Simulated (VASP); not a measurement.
# A VASP study of SiNi2 (r2SCAN + rVV10): structure first, properties next

Aim: relax SiNi2 with r2SCAN + rVV10, compute its properties on that cell and hold them against experiment. The steps: relaxing cell and atoms (r2SCAN + rVV10), second relaxation, single point with fields (r2SCAN + rVV10), band structure (r2SCAN + rVV10), density of states (r2SCAN + rVV10) and independent-particle dielectric function (r2SCAN + rVV10). The start is a cell from a database of measured crystal structures.

Main program and level: VASP 6.6.1; r2SCAN with rVV10, spin-polarised from a ferromagnetic start; plane waves and PAW (Si, Ni).

**Measured values to reproduce.**

For Ni2Si, orthorhombic Pnma (bulk crystal), “Metallic Nickel Silicides: Experiments and Theory for NiSi and First Principles Calculations for Other Phases” (2016, arxiv:1602.05840) quotes earlier work: lattice constant a (a, Pnma setting) 4.992 Å [literature experimental value used as calculation input].

### Step 1. Set-up

Before any relaxation, the start is as follows. Symmetry: Pnma, No. 62, orthorhombic system. Conventional cell: a = 4.990 Å, b = 3.720 Å, c = 7.030 Å, α = 90.00°, β = 90.00°, γ = 90.00°. Nearest to Si lie 10 Ni at 2.28 to 2.71 Å. Ni has 5 Si at 2.34 to 2.57 Å and 6 Ni at 2.53 to 2.62 Å nearest. Nearest to Ni lie 5 Si at 2.28 to 2.71 Å and 8 Ni at 2.53 to 2.71 Å. Farther neighbours are not listed.

Coordinates:

```
Si Ni
1.0
     4.99000    0.00000    0.00000
     0.00000    3.72000    0.00000
     0.00000    0.00000    7.03000
Si Ni
4 8
Direct
  0.28600 0.75000 0.61400
  0.71400 0.25000 0.38600
  0.21400 0.25000 0.11400
  0.78600 0.75000 0.88600
  0.95800 0.75000 0.20300
  0.04200 0.25000 0.79700
  0.54200 0.25000 0.70300
  0.45800 0.75000 0.29700
  0.82500 0.75000 0.56300
  0.17500 0.25000 0.43700
  0.67500 0.25000 0.06300
  0.32500 0.75000 0.93700
```

### Step 2. Relaxing cell and atoms (r2SCAN + rVV10)

The start need not lie at this functional's minimum. ISIF = 3 frees volume, shape and positions, and EDIFFG sets the threshold on forces and stress at which the search stops. r2SCAN adds the kinetic-energy density, costs more than a GGA and is run with LASPH. LUSE_VDW switches on a nonlocal correlation term for dispersion.

Contents of INCAR:

```
SYSTEM = SiNi2
PREC = Accurate
ENCUT = 400
EDIFF = 1E-06
NELM = 100
ISMEAR = 1
SIGMA = 0.2
LREAL = .FALSE.
ALGO = Normal
METAGGA = R2SCAN
LUSE_VDW = .TRUE.
IVDW_NL = 2
BPARAM = 11.95
CPARAM = 0.0093
LASPH = .TRUE.
NBANDS = 71
ISPIN = 2
MAGMOM = 0 0 0 0 1 1 1 1 1 1 1 1
LMAXMIX = 4
LORBIT = 11
LWAVE = .FALSE.
LCHARG = .FALSE.
KPAR = 8
IBRION = 2
NSW = 60
ISIF = 3
EDIFFG = -0.01
```

Contents of POSCAR:

```
SiNi2
1.0
    4.9900000000      0.0000000000      0.0000000000
    0.0000000000      3.7200000000      0.0000000000
    0.0000000000      0.0000000000      7.0300000000
Si Ni
4 8
Direct
    0.2860000000      0.7500000000      0.6140000000
    0.7140000000      0.2500000000      0.3860000000
    0.2140000000      0.2500000000      0.1140000000
    0.7860000000      0.7500000000      0.8860000000
    0.9580000000      0.7500000000      0.2030000000
    0.0420000000      0.2500000000      0.7970000000
    0.5420000000      0.2500000000      0.7030000000
    0.4580000000      0.7500000000      0.2970000000
    0.8250000000      0.7500000000      0.5630000000
    0.1750000000      0.2500000000      0.4370000000
    0.6750000000      0.2500000000      0.0630000000
    0.3250000000      0.7500000000      0.9370000000
```

Contents of KPOINTS:

```
Automatic mesh
0
Gamma
6 7 4
0 0 0
```

Potentials, in the order of the species: Si and Ni (PBE family, release 64).

The run is started by

```console
> mpirun -np 8 vasp_std
```

Output:

```text
[banner, memory and clock lines left out]
running    8 mpi-ranks, on    1 nodes
 distrk:  each k-point on    1 cores,    8 groups
 distr:  one band on    1 cores,    1 groups

 POSCAR found type information on POSCAR SiNi
 POSCAR found :  2 types and      12 ions
|                                                                             |
|           W    W    AA    RRRRR   N    N  II  N    N   GGGG   !!!           |
|           W    W   A  A   R    R  NN   N  II  NN   N  G    G  !!!           |
|           W    W  A    A  R    R  N N  N  II  N N  N  G       !!!           |
|           W WW W  AAAAAA  RRRRR   N  N N  II  N  N N  G  GGG   !            |
|           WW  WW  A    A  R   R   N   NN  II  N   NN  G    G                |
|           W    W  A    A  R    R  N    N  II  N    N   GGGG   !!!           |
|                                                                             |
|     For optimal performance we recommend to set                             |
|       NCORE = 2 up to number-of-cores-per-socket                            |
|     NCORE specifies how many cores store one orbital (NPAR=cpu/NCORE).      |
|     This setting can greatly improve the performance of VASP for DFT.       |
|     The default, NCORE=1 might be grossly inefficient on modern             |
|     multi-core architectures or massively parallel machines. Do your        |
|     Unfortunately you need to use the default for GW and RPA                |
|     calculations (for HF NCORE is supported but not extensively tested      |
|     yet).                                                                   |
|                                                                             |

|                                                                             |
|               ----> ADVICE to this user running VASP <----                  |
|                                                                             |
|     You have switched on vdW-DFT.                                           |
|     This routine was written and supplied by Jiri Klimes. We recommend      |
|     that you carefully read and cite the following publications:            |
|       J. Klimes, D.R. Bowler, A. Michelides                                 |
|          J. Phys.: Cond Matt. 22 022201 (2010)                              |
|       J. Klimes, D.R. Bowler, A. Michelides                                 |
|          Phys. Rev. B. 83, 195131 (2011)                                    |
|     and references therein.                                                 |
|                                                                             |

|                                                                             |
|               ----> ADVICE to this user running VASP <----                  |
|                                                                             |
|     You enforced a specific xc type in the INCAR file but a different       |
|     [... a line on the potential file left out ...]
|     I HOPE YOU KNOW WHAT YOU ARE DOING!                                     |
|                                                                             |

 LDA part: xc-table for (None), standard interpolation
 POSCAR, INCAR and KPOINTS ok, starting setup
 FFT: planning ... GRIDC
 FFT: planning ... GRID_SOFT
 FFT: planning ... GRID
 WAVECAR not read
 entering main loop
       N       E                     dE             d eps       ncg     rms          rms(c)
Total rVV10 correction in eV:      2.2009156   111.2120476
Total rVV10 correction in eV:      2.2009156   111.2120476
Total rVV10 correction in eV:      2.2009156   111.2120476
Total rVV10 correction in eV:      2.2009156   111.2120476
Total rVV10 correction in eV:      2.2009156   111.2120476
Total rVV10 correction in eV:      2.2009156   111.2120476
Total rVV10 correction in eV:      2.2009156   111.2120476
Total rVV10 correction in eV:      2.2009156   111.2120476
DAV:   1     0.617404071481E+03    0.61740E+03   -0.34274E+04 13632   0.151E+03
DAV:   2    -0.765760783605E+02   -0.69398E+03   -0.64636E+03 13632   0.352E+02
DAV:   3    -0.153128703488E+03   -0.76553E+02   -0.69434E+02 14312   0.138E+02
DAV:   4    -0.155793111166E+03   -0.26644E+01   -0.26408E+01 15608   0.276E+01
DAV:   5    -0.155858535906E+03   -0.65425E-01   -0.65398E-01 16640   0.349E+00    0.362E+01
Total rVV10 correction in eV:      2.0155613   111.2120375
Total rVV10 correction in eV:      2.0155613   111.2120375
Total rVV10 correction in eV:      2.0155613   111.2120375
Total rVV10 correction in eV:      2.0155613   111.2120375
Total rVV10 correction in eV:      2.0155613   111.2120375
Total rVV10 correction in eV:      2.0155613   111.2120375
Total rVV10 correction in eV:      2.0155613   111.2120375
Total rVV10 correction in eV:      2.0155613   111.2120375
DAV:   6    -0.148393843046E+03    0.74647E+01   -0.12917E+02 15571   0.127E+02    0.355E+01
Total rVV10 correction in eV:      2.0952595   111.2120348
Total rVV10 correction in eV:      2.0952595   111.2120348
Total rVV10 correction in eV:      2.0952595   111.2120348
Total rVV10 correction in eV:      2.0952595   111.2120348
Total rVV10 correction in eV:      2.0952595   111.2120348
Total rVV10 correction in eV:      2.0952595   111.2120348
Total rVV10 correction in eV:      2.0952595   111.2120348
Total rVV10 correction in eV:      2.0952595   111.2120348
DAV:   7    -0.134401190756E+03    0.13993E+02   -0.35265E+01 15974   0.762E+01    0.958E+00
Total rVV10 correction in eV:      2.0918200   111.2120363
Total rVV10 correction in eV:      2.0918200   111.2120363
Total rVV10 correction in eV:      2.0918200   111.2120363
Total rVV10 correction in eV:      2.0918200   111.2120363
Total rVV10 correction in eV:      2.0918200   111.2120363
Total rVV10 correction in eV:      2.0918200   111.2120363
Total rVV10 correction in eV:      2.0918200   111.2120363
Total rVV10 correction in eV:      2.0918200   111.2120363
DAV:   8    -0.136506920840E+03   -0.21057E+01   -0.72133E+00 17585   0.537E+01    0.150E+01
Total rVV10 correction in eV:      2.0865513   111.2120359
Total rVV10 correction in eV:      2.0865513   111.2120359
Total rVV10 correction in eV:      2.0865513   111.2120359
Total rVV10 correction in eV:      2.0865513   111.2120359
Total rVV10 correction in eV:      2.0865513   111.2120359
Total rVV10 correction in eV:      2.0865513   111.2120359
Total rVV10 correction in eV:      2.0865513   111.2120359
Total rVV10 correction in eV:      2.0865513   111.2120359
DAV:   9    -0.135020131856E+03    0.14868E+01   -0.26471E+00 16528   0.454E+01    0.417E+00
Total rVV10 correction in eV:      2.0757419   111.2120365
[...]
Total rVV10 correction in eV:      2.0111138   111.2120424
Total rVV10 correction in eV:      2.0111138   111.2120424
Total rVV10 correction in eV:      2.0111138   111.2120424
Total rVV10 correction in eV:      2.0111138   111.2120424
Total rVV10 correction in eV:      2.0111138   111.2120424
Total rVV10 correction in eV:      2.0111138   111.2120424
DAV:  11    -0.134958034059E+03    0.10047E-05   -0.60137E-06 16450   0.312E-02    0.817E-03
Total rVV10 correction in eV:      2.0111196   111.2120424
Total rVV10 correction in eV:      2.0111196   111.2120424
Total rVV10 correction in eV:      2.0111196   111.2120424
Total rVV10 correction in eV:      2.0111196   111.2120424
Total rVV10 correction in eV:      2.0111196   111.2120424
Total rVV10 correction in eV:      2.0111196   111.2120424
Total rVV10 correction in eV:      2.0111196   111.2120424
Total rVV10 correction in eV:      2.0111196   111.2120424
DAV:  12    -0.134958034365E+03   -0.30586E-06   -0.13597E-06  8538   0.865E-03
Total rVV10 correction in eV:      2.0111047   111.2120424
Total rVV10 correction in eV:      2.0111047   111.2120424
Total rVV10 correction in eV:      2.0111047   111.2120424
Total rVV10 correction in eV:      2.0111047   111.2120424
Total rVV10 correction in eV:      2.0111047   111.2120424
Total rVV10 correction in eV:      2.0111047   111.2120424
Total rVV10 correction in eV:      2.0111047   111.2120424
Total rVV10 correction in eV:      2.0111047   111.2120424
Total rVV10 correction in eV:      2.0111162   111.2120424
Total rVV10 correction in eV:      2.0111162   111.2120424
Total rVV10 correction in eV:      2.0111162   111.2120424
Total rVV10 correction in eV:      2.0111162   111.2120424
Total rVV10 correction in eV:      2.0111162   111.2120424
Total rVV10 correction in eV:      2.0111162   111.2120424
Total rVV10 correction in eV:      2.0111162   111.2120424
Total rVV10 correction in eV:      2.0111162   111.2120424
   2 F= -.13495803E+03 E0= -.13495306E+03  d E =-.334509E-02  mag=    -0.0000
[... from here on, the cycles between the ionic steps are left out ...]
   3 F= -.13502831E+03 E0= -.13502332E+03  d E =-.736187E-01  mag=    -0.0000
   4 F= -.13504200E+03 E0= -.13503701E+03  d E =-.136966E-01  mag=    -0.0000
   5 F= -.13504325E+03 E0= -.13503826E+03  d E =-.149396E-01  mag=     0.0000
   6 F= -.13504567E+03 E0= -.13504065E+03  d E =-.242090E-02  mag=    -0.0000
   7 F= -.13504609E+03 E0= -.13504104E+03  d E =-.283839E-02  mag=     0.0000
   8 F= -.13504717E+03 E0= -.13504219E+03  d E =-.108294E-02  mag=     0.0000
   9 F= -.13504720E+03 E0= -.13504222E+03  d E =-.111306E-02  mag=     0.0000
  10 F= -.13504828E+03 E0= -.13504342E+03  d E =-.107696E-02  mag=    -0.0000
  11 F= -.13504865E+03 E0= -.13504393E+03  d E =-.145050E-02  mag=     0.0000
  12 F= -.13504865E+03 E0= -.13504395E+03  d E =-.145520E-02  mag=     0.0000
  13 F= -.13504897E+03 E0= -.13504436E+03  d E =-.310977E-03  mag=     0.0000
  14 F= -.13504899E+03 E0= -.13504441E+03  d E =-.337546E-03  mag=    -0.0000
  15 F= -.13504897E+03 E0= -.13504444E+03  d E =-.318722E-03  mag=     0.0000
  16 F= -.13504899E+03 E0= -.13504444E+03  d E =-.335167E-03  mag=    -0.0000
  17 F= -.13504899E+03 E0= -.13504443E+03  d E =-.340052E-03  mag=    -0.0000
 curvature:  -1.11 expect dE=-0.211E-03 dE for cont linesearch -0.102E-05
 trial: gam= 0.49834 g(F)=  0.545E-04 g(S)=  0.136E-03 ort =-0.343E-04 (trialstep = 0.109E+01)
 search vector abs. value=  0.475E-03
 bond charge predicted
       N       E                     dE             d eps       ncg     rms          rms(c)
Total rVV10 correction in eV:      2.0390961   111.2120395
Total rVV10 correction in eV:      2.0390961   111.2120395
Total rVV10 correction in eV:      2.0390961   111.2120395
Total rVV10 correction in eV:      2.0390961   111.2120395
Total rVV10 correction in eV:      2.0390961   111.2120395
Total rVV10 correction in eV:      2.0390961   111.2120395
Total rVV10 correction in eV:      2.0390961   111.2120395
Total rVV10 correction in eV:      2.0390961   111.2120395
DAV:   1    -0.135049590201E+03   -0.59586E-03   -0.71975E-02 15884   0.119E+00    0.239E-01
Total rVV10 correction in eV:      2.0402715   111.2120393
Total rVV10 correction in eV:      2.0402715   111.2120393
Total rVV10 correction in eV:      2.0402715   111.2120393
Total rVV10 correction in eV:      2.0402715   111.2120393
Total rVV10 correction in eV:      2.0402715   111.2120393
Total rVV10 correction in eV:      2.0402715   111.2120393
Total rVV10 correction in eV:      2.0402715   111.2120393
Total rVV10 correction in eV:      2.0402715   111.2120393
DAV:   2    -0.135049604497E+03   -0.14296E-04   -0.59412E-03 16184   0.867E-01    0.179E-01
Total rVV10 correction in eV:      2.0396612   111.2120393
Total rVV10 correction in eV:      2.0396612   111.2120393
Total rVV10 correction in eV:      2.0396612   111.2120393
Total rVV10 correction in eV:      2.0396612   111.2120393
Total rVV10 correction in eV:      2.0396612   111.2120393
Total rVV10 correction in eV:      2.0396612   111.2120393
Total rVV10 correction in eV:      2.0396612   111.2120393
Total rVV10 correction in eV:      2.0396612   111.2120393
DAV:   3    -0.135049061068E+03    0.54343E-03   -0.15634E-03 15736   0.583E-01    0.897E-02
Total rVV10 correction in eV:      2.0396503   111.2120393
Total rVV10 correction in eV:      2.0396503   111.2120393
Total rVV10 correction in eV:      2.0396503   111.2120393
Total rVV10 correction in eV:      2.0396503   111.2120393
Total rVV10 correction in eV:      2.0396503   111.2120393
Total rVV10 correction in eV:      2.0396503   111.2120393
Total rVV10 correction in eV:      2.0396503   111.2120393
Total rVV10 correction in eV:      2.0396503   111.2120393
DAV:   4    -0.135049047576E+03    0.13492E-04   -0.35401E-04 17078   0.333E-01    0.458E-02
Total rVV10 correction in eV:      2.0396809   111.2120393
Total rVV10 correction in eV:      2.0396809   111.2120393
Total rVV10 correction in eV:      2.0396809   111.2120393
Total rVV10 correction in eV:      2.0396809   111.2120393
Total rVV10 correction in eV:      2.0396809   111.2120393
Total rVV10 correction in eV:      2.0396809   111.2120393
Total rVV10 correction in eV:      2.0396809   111.2120393
Total rVV10 correction in eV:      2.0396809   111.2120393
DAV:   5    -0.135049020735E+03    0.26841E-04   -0.49030E-05 19356   0.981E-02    0.128E-02
Total rVV10 correction in eV:      2.0396953   111.2120393
Total rVV10 correction in eV:      2.0396953   111.2120393
Total rVV10 correction in eV:      2.0396953   111.2120393
Total rVV10 correction in eV:      2.0396953   111.2120393
Total rVV10 correction in eV:      2.0396953   111.2120393
Total rVV10 correction in eV:      2.0396953   111.2120393
Total rVV10 correction in eV:      2.0396953   111.2120393
Total rVV10 correction in eV:      2.0396953   111.2120393
DAV:   6    -0.135049020291E+03    0.44425E-06   -0.61550E-06 14378   0.254E-02
Total rVV10 correction in eV:      2.0396975   111.2120393
Total rVV10 correction in eV:      2.0396975   111.2120393
Total rVV10 correction in eV:      2.0396975   111.2120393
Total rVV10 correction in eV:      2.0396975   111.2120393
Total rVV10 correction in eV:      2.0396975   111.2120393
Total rVV10 correction in eV:      2.0396975   111.2120393
Total rVV10 correction in eV:      2.0396975   111.2120393
Total rVV10 correction in eV:      2.0396975   111.2120393
Total rVV10 correction in eV:      2.0396810   111.2120393
Total rVV10 correction in eV:      2.0396810   111.2120393
Total rVV10 correction in eV:      2.0396810   111.2120393
Total rVV10 correction in eV:      2.0396810   111.2120393
Total rVV10 correction in eV:      2.0396810   111.2120393
Total rVV10 correction in eV:      2.0396810   111.2120393
Total rVV10 correction in eV:      2.0396810   111.2120393
Total rVV10 correction in eV:      2.0396810   111.2120393
  18 F= -.13504902E+03 E0= -.13504449E+03  d E =-.260397E-04  mag=     0.0000
 trial-energy change:   -0.000026  1 .order   -0.000063   -0.000190    0.000063
 step:   0.5801(harm=  0.8210)  dis= 0.00085  next Energy=  -135.049039 (dE=-0.448E-04)
 reached required accuracy - stopping structural energy minimisation
```

It took 40 min on 8 MPI ranks of Intel Xeon Platinum 8488C (Sapphire Rapids), shared host; peak memory 5.9 GiB.

Lines that name or quote the potential files are left out of all logs, and their timing lines are given in words.

(Continued in part 2 of 7.)

[Lines on the potential files, build, host, timing and source positions are cut from VASP's logs without a mark.]

[Logs are printed without paths, hosts, clocks, repeated set-up lines and the standing remarks that a program may print on its own settings, such as how far it seeks lower states.]

[Hosts, paths, dates, database ids (printed as entryN), source tags and the programs' standing remarks are cut or masked in the printed files.]

[A measured line is paired with the nearest computed mode of its activity, which favours agreement.]

[In band tables of VASP the shares of atoms and orbitals are scaled to a sum of 1 inside the atoms' spheres.]
